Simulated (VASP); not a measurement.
# MgRh (P4mm) in VASP: further runs

Runs on MgRh. Level: r2SCAN. Tasks: single point.

Program: VASP 6.6.1. These are calculated values, not measurements. Logs are shortened: lines on timing, memory, paths and dates and some standing lists are left out, and cuts for length are marked.

**1. The cell of the first run**

The structure is tetragonal, space group P4mm (No. 99). The conventional cell has a = 3.099 Å, b = 3.099 Å, c = 3.099 Å, α = 90.00°, β = 90.00°, γ = 90.00°. Within 3.2 Å of Mg (site symmetry 4mm) lie 8 Rh at 2.46 to 2.96 Å and 6 Mg at 3.10 Å. Rh (site symmetry 4mm) has 8 Mg at 2.46 to 2.96 Å and 6 Rh at 3.10 Å within 3.2 Å.

**2. Single point, r2SCAN (all Mg atoms moved +0.438 Å, as atom 1 along Cartesian [0 0 1])**

POSCAR reads:

```
MgRh
1.0
    3.0992000000      0.0000000000      0.0000000000
    0.0000000000      3.0992000000      0.0000000000
    0.0000000000      0.0000000000      3.0992000000
Mg Rh
1 1
Direct
    0.0000000000      0.0000000000      0.1411654621
    0.5000000000      0.5000000000      0.5000000000
```

INCAR.step1 reads:

```
ALGO     = Normal         # electronic algorithm
EDIFF    = 1E-4           # SCF threshold, eV
ENCUT    = 520            # plane-wave cutoff, eV
GGA      = PE             # functional
ISMEAR   = 0              # smearing method
LASPH    = T              # aspherical terms in the spheres
LCHARG   = F              # write CHGCAR
LREAL    = F              # projectors in reciprocal space
LWAVE    = T              # write WAVECAR
NBANDS   = 16             # bands
NELM     = 60             # most SCF steps
PREC     = Accurate       # precision mode
SIGMA    = 0.15           # smearing width, eV
```

INCAR.step2 reads:

```
ALGO     = Normal         # electronic algorithm
EDIFF    = 1E-7           # SCF threshold, eV
ENCUT    = 520            # plane-wave cutoff, eV
ISIF     = 2              # what is computed and relaxed
ISMEAR   = 0              # smearing method
ISTART   = 1            
LASPH    = T              # aspherical terms in the spheres
LCHARG   = T              # write CHGCAR
LELF     = T              # ELF
LMIXTAU  = T            
LREAL    = F              # projectors in reciprocal space
LVHAR    = T            
LWAVE    = F              # write WAVECAR
METAGGA  = R2SCAN         # meta-GGA
NBANDS   = 16             # bands
NELM     = 60             # most SCF steps
PREC     = Accurate       # precision mode
SIGMA    = 0.15           # smearing width, eV
```

KPOINTS reads:

```
k-points
0
Gamma
  16 16 16
```

Potentials or basis: VASP PAW PBE potentials, release 64 (Mg, Rh_pv).

Started as:

```console
$ cat potpaw_PBE.64/Mg/POTCAR potpaw_PBE.64/Rh_pv/POTCAR > POTCAR
$ cp INCAR.step1 INCAR
$ mpirun -np 1 vasp_std > vasp.out
$ cp INCAR.step2 INCAR
$ mpirun -np 1 vasp_std > vasp.out
```

OUTCAR:

```text
EDIFF = 1E-7
   ENCUT = 520
   ISIF = 2
   ISMEAR = 0
   ISTART = 1
   LASPH = T
   LREAL = F
   METAGGA = R2SCAN
   NELM = 60
   PREC = Accurate

 ion  position               nearest neighbor table
   1  0.000  0.000  0.141-   2 2.46   2 2.46   2 2.46   2 2.46   2 2.96   2 2.96   2 2.96   2 2.96

   2  0.500  0.500  0.500-   1 2.46   1 2.46   1 2.46   1 2.46   1 2.96   1 2.96   1 2.96   1 2.96

  LATTYP: Found a simple cubic cell.
 ALAT       =     3.0992000000

  Lattice vectors:

 A1 = (   3.0992000000,   0.0000000000,   0.0000000000)
 A2 = (   0.0000000000,   3.0992000000,   0.0000000000)
 A3 = (   0.0000000000,   0.0000000000,   3.0992000000)

Analysis of symmetry for initial positions (statically):
=====================================================================
 Subroutine PRICEL returns:
 Original cell was already a primitive cell.

 Routine SETGRP: Setting up the symmetry group for a
 simple cubic supercell.

 Subroutine GETGRP returns: Found  8 space group operations
 (whereof  8 operations were pure point group operations)
 out of a pool of 48 trial point group operations.

The static configuration has the point symmetry C_4v.

Analysis of symmetry for dynamics (positions and initial velocities):
=====================================================================
 Subroutine PRICEL returns:
 Original cell was already a primitive cell.

 Routine SETGRP: Setting up the symmetry group for a
 simple cubic supercell.

 Subroutine GETGRP returns: Found  8 space group operations
 (whereof  8 operations were pure point group operations)
 out of a pool of 48 trial point group operations.

The dynamic configuration has the point symmetry C_4v.

 Subroutine INISYM returns: Found  8 space group operations
 (whereof  8 operations are pure point group operations),
 and found     1 'primitive' translations

----------------------------------------------------------------------------------------

                                     Primitive cell

  volume of cell :      29.7679

  direct lattice vectors                    reciprocal lattice vectors
     3.099200000  0.000000000  0.000000000     0.322663913  0.000000000  0.000000000
     0.000000000  3.099200000  0.000000000     0.000000000  0.322663913  0.000000000
     0.000000000  0.000000000  3.099200000     0.000000000  0.000000000  0.322663913

  length of vectors
     3.099200000  3.099200000  3.099200000     0.322663913  0.322663913  0.322663913

  position of ions in fractional coordinates (direct lattice)
     0.000000000  0.000000000  0.141165462
     0.500000000  0.500000000  0.500000000

  ion indices of the primitive-cell ions
   primitive index   ion index
                 1           1
                 2           2

----------------------------------------------------------------------------------------

 KPOINTS: k-points

Automatic generation of k-mesh.
 Grid dimensions read from file:
 generate k-points for:   16   16   16

 Generating k-lattice:

  Cartesian coordinates                     Fractional coordinates (reciprocal lattice)
     0.020166495  0.000000000  0.000000000     0.062500000  0.000000000  0.000000000
     0.000000000  0.020166495  0.000000000     0.000000000  0.062500000  0.000000000
     0.000000000  0.000000000  0.020166495     0.000000000  0.000000000  0.062500000

  Length of vectors
     0.020166495  0.020166495  0.020166495

  Shift w.r.t. Gamma in fractional coordinates (k-lattice)
     0.000000000  0.000000000  0.000000000

 Subroutine IBZKPT returns following result:
 ===========================================

 Found    405 irreducible k-points:

 Following reciprocal coordinates:
            Coordinates               Weight
  0.000000  0.000000  0.000000      1.000000
  0.062500  0.000000  0.000000      4.000000
  0.000000  0.000000  0.062500      2.000000
  0.125000  0.000000  0.000000      4.000000
  0.000000  0.000000  0.125000      2.000000
  0.187500  0.000000  0.000000      4.000000
[... 16 lines left out ...]
  0.187500  0.062500  0.000000      8.000000
  0.000000  0.187500  0.062500      8.000000
 [... further k-points ...]
   k-points           NKPTS =    405   k-points in BZ     NKDIM =    405   number of bands    NBANDS=     16
   number of dos      NEDOS =    301   number of ions     NIONS =      2
   total plane-waves  NPLWV =  13824
   dimension x,y,z NGX =    24 NGY =   24 NGZ =   24
   dimension x,y,z NGXF=    48 NGYF=   48 NGZF=   48
   ions per type =               1   1
   NGX,Y,Z   is equivalent  to a cutoff of  12.87, 12.87, 12.87 a.u.
   NGXF,Y,Z  is equivalent  to a cutoff of  25.75, 25.75, 25.75 a.u.
 SYSTEM =  unknown system
   PREC   = accura    normal or accurate (medium, high low for compatibility)
   ISTART =      1    job   : 0-new  1-cont  2-samecut
   ICHARG =      0    charge: 1-file 2-atom 10-const
   ISPIN  =      1    spin polarized calculation?
   LNONCOLLINEAR =      F non collinear calculations
   LSORBIT =      F    spin-orbit coupling
   LASPH  =      T    aspherical Exc in radial PAW
   ENCUT  =  520.0 eV  38.22 Ry    6.18 a.u.   5.76  5.76  5.76*2*pi/ulx,y,z
   NELM   =     60;   NELMIN=  2; NELMDL=  0     # of ELM steps
   EDIFF  = 0.1E-06   stopping-criterion for ELM
   LREAL  =      F    real-space projection
   EDIFFG = 0.1E-05   stopping-criterion for IOM
   NSW    =      0    number of steps for IOM
   IBRION =     -1    ionic relax: 0-MD 1-quasi-New 2-CG
   NFREE  =      0    steps in history (QN), initial steepest desc. (CG)
   ISIF   =      2    stress and relaxation
   ISYM   =      2    0-nonsym 1-usesym 2-fastsym
   POTIM  = 0.5000    time-step for ionic-motion
   TEBEG  =    0.0;   TEEND  =   0.0 temperature during run
   PSTRESS=    0.0 pullay stress
   NELECT =      17.0000    total number of electrons
   NUPDOWN=      -1.0000    fix difference up-down
   EMIN   =  10.00;   EMAX   =-10.00  energy-range for DOS
   EFERMI =   0.00;   METHOD = LEGACY
   ISMEAR =     0;   SIGMA  =   0.15  broadening in eV -4-tet -1-fermi 0-gaus
   EFERMI_NEDOS =   21; number of points for ismear=-14 and -15
   IALGO  =     38    algorithm
   IMIX   =      4    mixing-type and parameters
     AMIX     =   0.40;   BMIX     =  1.00
     AMIX_MAG =   1.60;   BMIX_MAG =  1.00
  volume/ion in A,a.u.               =      14.88       100.44
  Fermi-wavevector in a.u.,A,eV,Ry     =   1.358235  2.566692 25.100054  1.844802
  Thomas-Fermi vector in A             =   2.485085
   LORBIT       =      0    0 simple, 1 ext, 2 COOP (PROOUT), +10 PAW based schemes
   METAGGA = R2SCAN    functional components
   LHFCALC =     F    Hartree Fock is set to
   AEXX    =    0.0000 exact exchange contribution
   IVDW    =     0    specifies the selected vdW correction
   LEPSILON=     F    determine dielectric tensor
   LRPA    =     F    only Hartree local field effects (RPA)
 non-spin polarized calculation
 Gauss-broadening in eV      SIGMA  =   0.15
  energy-cutoff  :      520.00
  volume of cell :       29.77
 maximum number of plane-waves:       840
 NGX is ok and might be reduce to    24
   NGX = 11   NGY = 11   NGZ = 11

 number of electron      17.0000011 magnetization

 Free energy of the ion-electron system (eV)
  ---------------------------------------------------
  ext. energy  EPLUGINS =         0.00000000
  ---------------------------------------------------
  free energy    TOTEN  =       -28.72931512 eV

  energy without entropy =      -28.71812213  energy(sigma->0) =      -28.72371862

 E-fermi :   6.5897     XC(G=0): -12.4932

 val. band max:        6.5895732013   @ k =   0.3750   0.3125   0.5000
 cond. band min:       6.5942696020   @ k =   0.3750   0.5000   0.5000
 fundamental gap:      0.0046964007
 Fermi energy:         6.5897371546

 k-point     1 :       0.0000    0.0000    0.0000
  band No.  band energies     occupation
      1     -39.9956      2.00000
      2     -39.9956      2.00000
      3     -39.9338      2.00000
      4      -0.6414      2.00000
      5       3.3962      2.00000
      6       3.6137      2.00000
[... 8 lines left out ...]
     15      23.6590      0.00000
     16      26.5847      0.00000

 k-point     2 :       0.0625    0.0000    0.0000
  band No.  band energies     occupation
      1     -39.9996      2.00000
      2     -39.9953      2.00000
      3     -39.9335      2.00000
      4      -0.5675      2.00000
      5       3.4274      2.00000
      6       3.6352      2.00000
[... 8 lines left out ...]
     15      23.9000      0.00000
     16      26.5876      0.00000

 k-point     3 :       0.0000    0.0000    0.0625
  band No.  band energies     occupation
      1     -39.9953      2.00000
      2     -39.9953      2.00000
      3     -39.9377      2.00000
      4      -0.5703      2.00000
      5       3.4136      2.00000
      6       3.6476      2.00000
[... 8 lines left out ...]
     15      23.8536      0.00000
     16      26.5850      0.00000

 k-point     4 :       0.1250    0.0000    0.0000
  band No.  band energies     occupation
      1     -40.0111      2.00000
      2     -39.9945      2.00000
      3     -39.9325      2.00000
      4      -0.3492      2.00000
      5       3.5120      2.00000
      6       3.7011      2.00000
[... 8 lines left out ...]
     15      24.6241      0.00000
     16      26.3922      0.00000
[... 324 lines left out ...]
 k-point    22 :       0.0625    0.0000    0.1250
  band No.  band energies     occupation
      1     -39.9984      2.00000
      2     -39.9941      2.00000
      3     -39.9484      2.00000
      4      -0.2874      2.00000
      5       3.4946      2.00000
      6       3.7666      2.00000
[... 8 lines left out ...]
     15      24.5615      0.00000
     16      26.2124      0.00000

 k-point    23 :       0.1875    0.0625    0.0000
  band No.  band energies     occupation
      1     -40.0279      2.00000
      2     -39.9973      2.00000
      3     -39.9308      2.00000
      4       0.0745      2.00000
      5       3.6657      2.00000
      6       3.8287      2.00000
[... 8 lines left out ...]
     15      25.3556      0.00000
     16      25.9012      0.00000

 k-point    24 :       0.0000    0.1875    0.0625
  band No.  band energies     occupation
      1     -40.0279      2.00000
      2     -39.9930      2.00000
      3     -39.9350      2.00000
      4       0.0713      2.00000
      5       3.6399      2.00000
      6       3.8528      2.00000
[... 8 lines left out ...]
     15      25.1966      0.00000
     16      26.2513      0.00000

 [... further k-points ...]

------------------------ aborting loop because EDIFF is reached ----------------------------------------

  FORCE on cell =-STRESS in cart. coord.  units (eV):
  Direction    XX          YY          ZZ          XY          YZ          ZX
  --------------------------------------------------------------------------------------
  -------------------------------------------------------------------------------------
  Total        1.8008966      1.8008966     -0.0010699      0.0000000      0.0000000      0.0000000
  in kB       96.9282908     96.9282908     -0.0575830      0.0000000      0.0000000      0.0000000
  external PRESSURE =      64.5996662 kB  Pullay stress =       0.0000000 kB

 VOLUME and BASIS-vectors are now :
 -----------------------------------------------------------------------------
  energy-cutoff  :      520.00
  volume of cell :       29.77
      direct lattice vectors                 reciprocal lattice vectors
     3.099200000  0.000000000  0.000000000     0.322663913  0.000000000  0.000000000
     0.000000000  3.099200000  0.000000000     0.000000000  0.322663913  0.000000000
     0.000000000  0.000000000  3.099200000     0.000000000  0.000000000  0.322663913

 POSITION                                       TOTAL-FORCE (eV/Angst)
 -----------------------------------------------------------------------------------
      0.00000      0.00000      0.43750         0.000000      0.000000     -2.331522
      1.54960      1.54960      1.54960         0.000000      0.000000      2.331522
 -----------------------------------------------------------------------------------
    total drift:                                0.000000     -0.000000      0.000371

  FREE ENERGIE OF THE ION-ELECTRON SYSTEM (eV)
  ---------------------------------------------------
  free  energy   TOTEN  =       -28.7293151184 eV

  energy  without entropy=      -28.7181221273  energy(sigma->0) =      -28.72371862
```

Run time: 4.5 min. Hardware: 1 thread of Intel Xeon Platinum 8488C (Sapphire Rapids), shared host; peak memory 0.31 GiB.

What came out:

| Property | Result |
| --- | --- |
| Free energy | -28.7293 eV |
| Pressure | 6.5 GPa |
| Largest force | 2.332 eV/Å |
| Band gap on the k mesh | zero (an odd number of electrons rules out a gap without spin polarisation) |

Forces in eV/Å, atoms in the order of the input:
```
Mg   0.000  0.000 -2.332
Rh   0.000  0.000  2.332
```

Levels at points of the mesh, in eV from the Fermi level:
| k point | band 5 | band 6 | band 7 | band 8 | band 9 | band 10 | band 11 | band 12 | band 13 | band 14 |
| --- | --- | --- | --- | --- | --- | --- | --- | --- | --- | --- |
| (0.00, 0.00, 0.00) | -3.19 | -2.98 | -0.49 | -0.27 | -0.27 | 8.59 | 8.99 | 8.99 | 12.33 | 12.86 |
| (0.50, 0.00, 0.00) | -2.56 | -2.55 | -1.56 | -1.36 | -0.18 | 1.78 | 10.19 | 12.68 | 13.20 | 13.87 |
| (0.00, 0.00, 0.50) | -2.70 | -2.50 | -1.33 | -1.33 | -0.36 | 1.97 | 10.14 | 12.42 | 12.42 | 15.62 |
| (0.50, 0.50, 0.00) | -2.44 | -1.22 | -1.22 | 0.71 | 0.89 | 0.89 | 4.72 | 7.46 | 14.83 | 14.83 |
| (0.00, 0.50, 0.50) | -2.83 | -1.40 | -1.19 | 0.72 | 0.87 | 0.99 | 4.97 | 7.58 | 15.57 | 16.03 |
| (0.50, 0.50, 0.50) | -3.25 | -3.25 | 0.77 | 0.82 | 4.71 | 4.71 | 5.11 | 7.13 | 9.68 | 9.68 |

Caveat: the cell differs from its parent crystal (all Mg atoms moved +0.438 Å, as atom 1 along Cartesian [0 0 1]); the stress differs along the axes, from -0 to 10 GPa; the PAW data sets were made with another functional, which shifts forces and pressure a little.

[end of part 1 of 2]
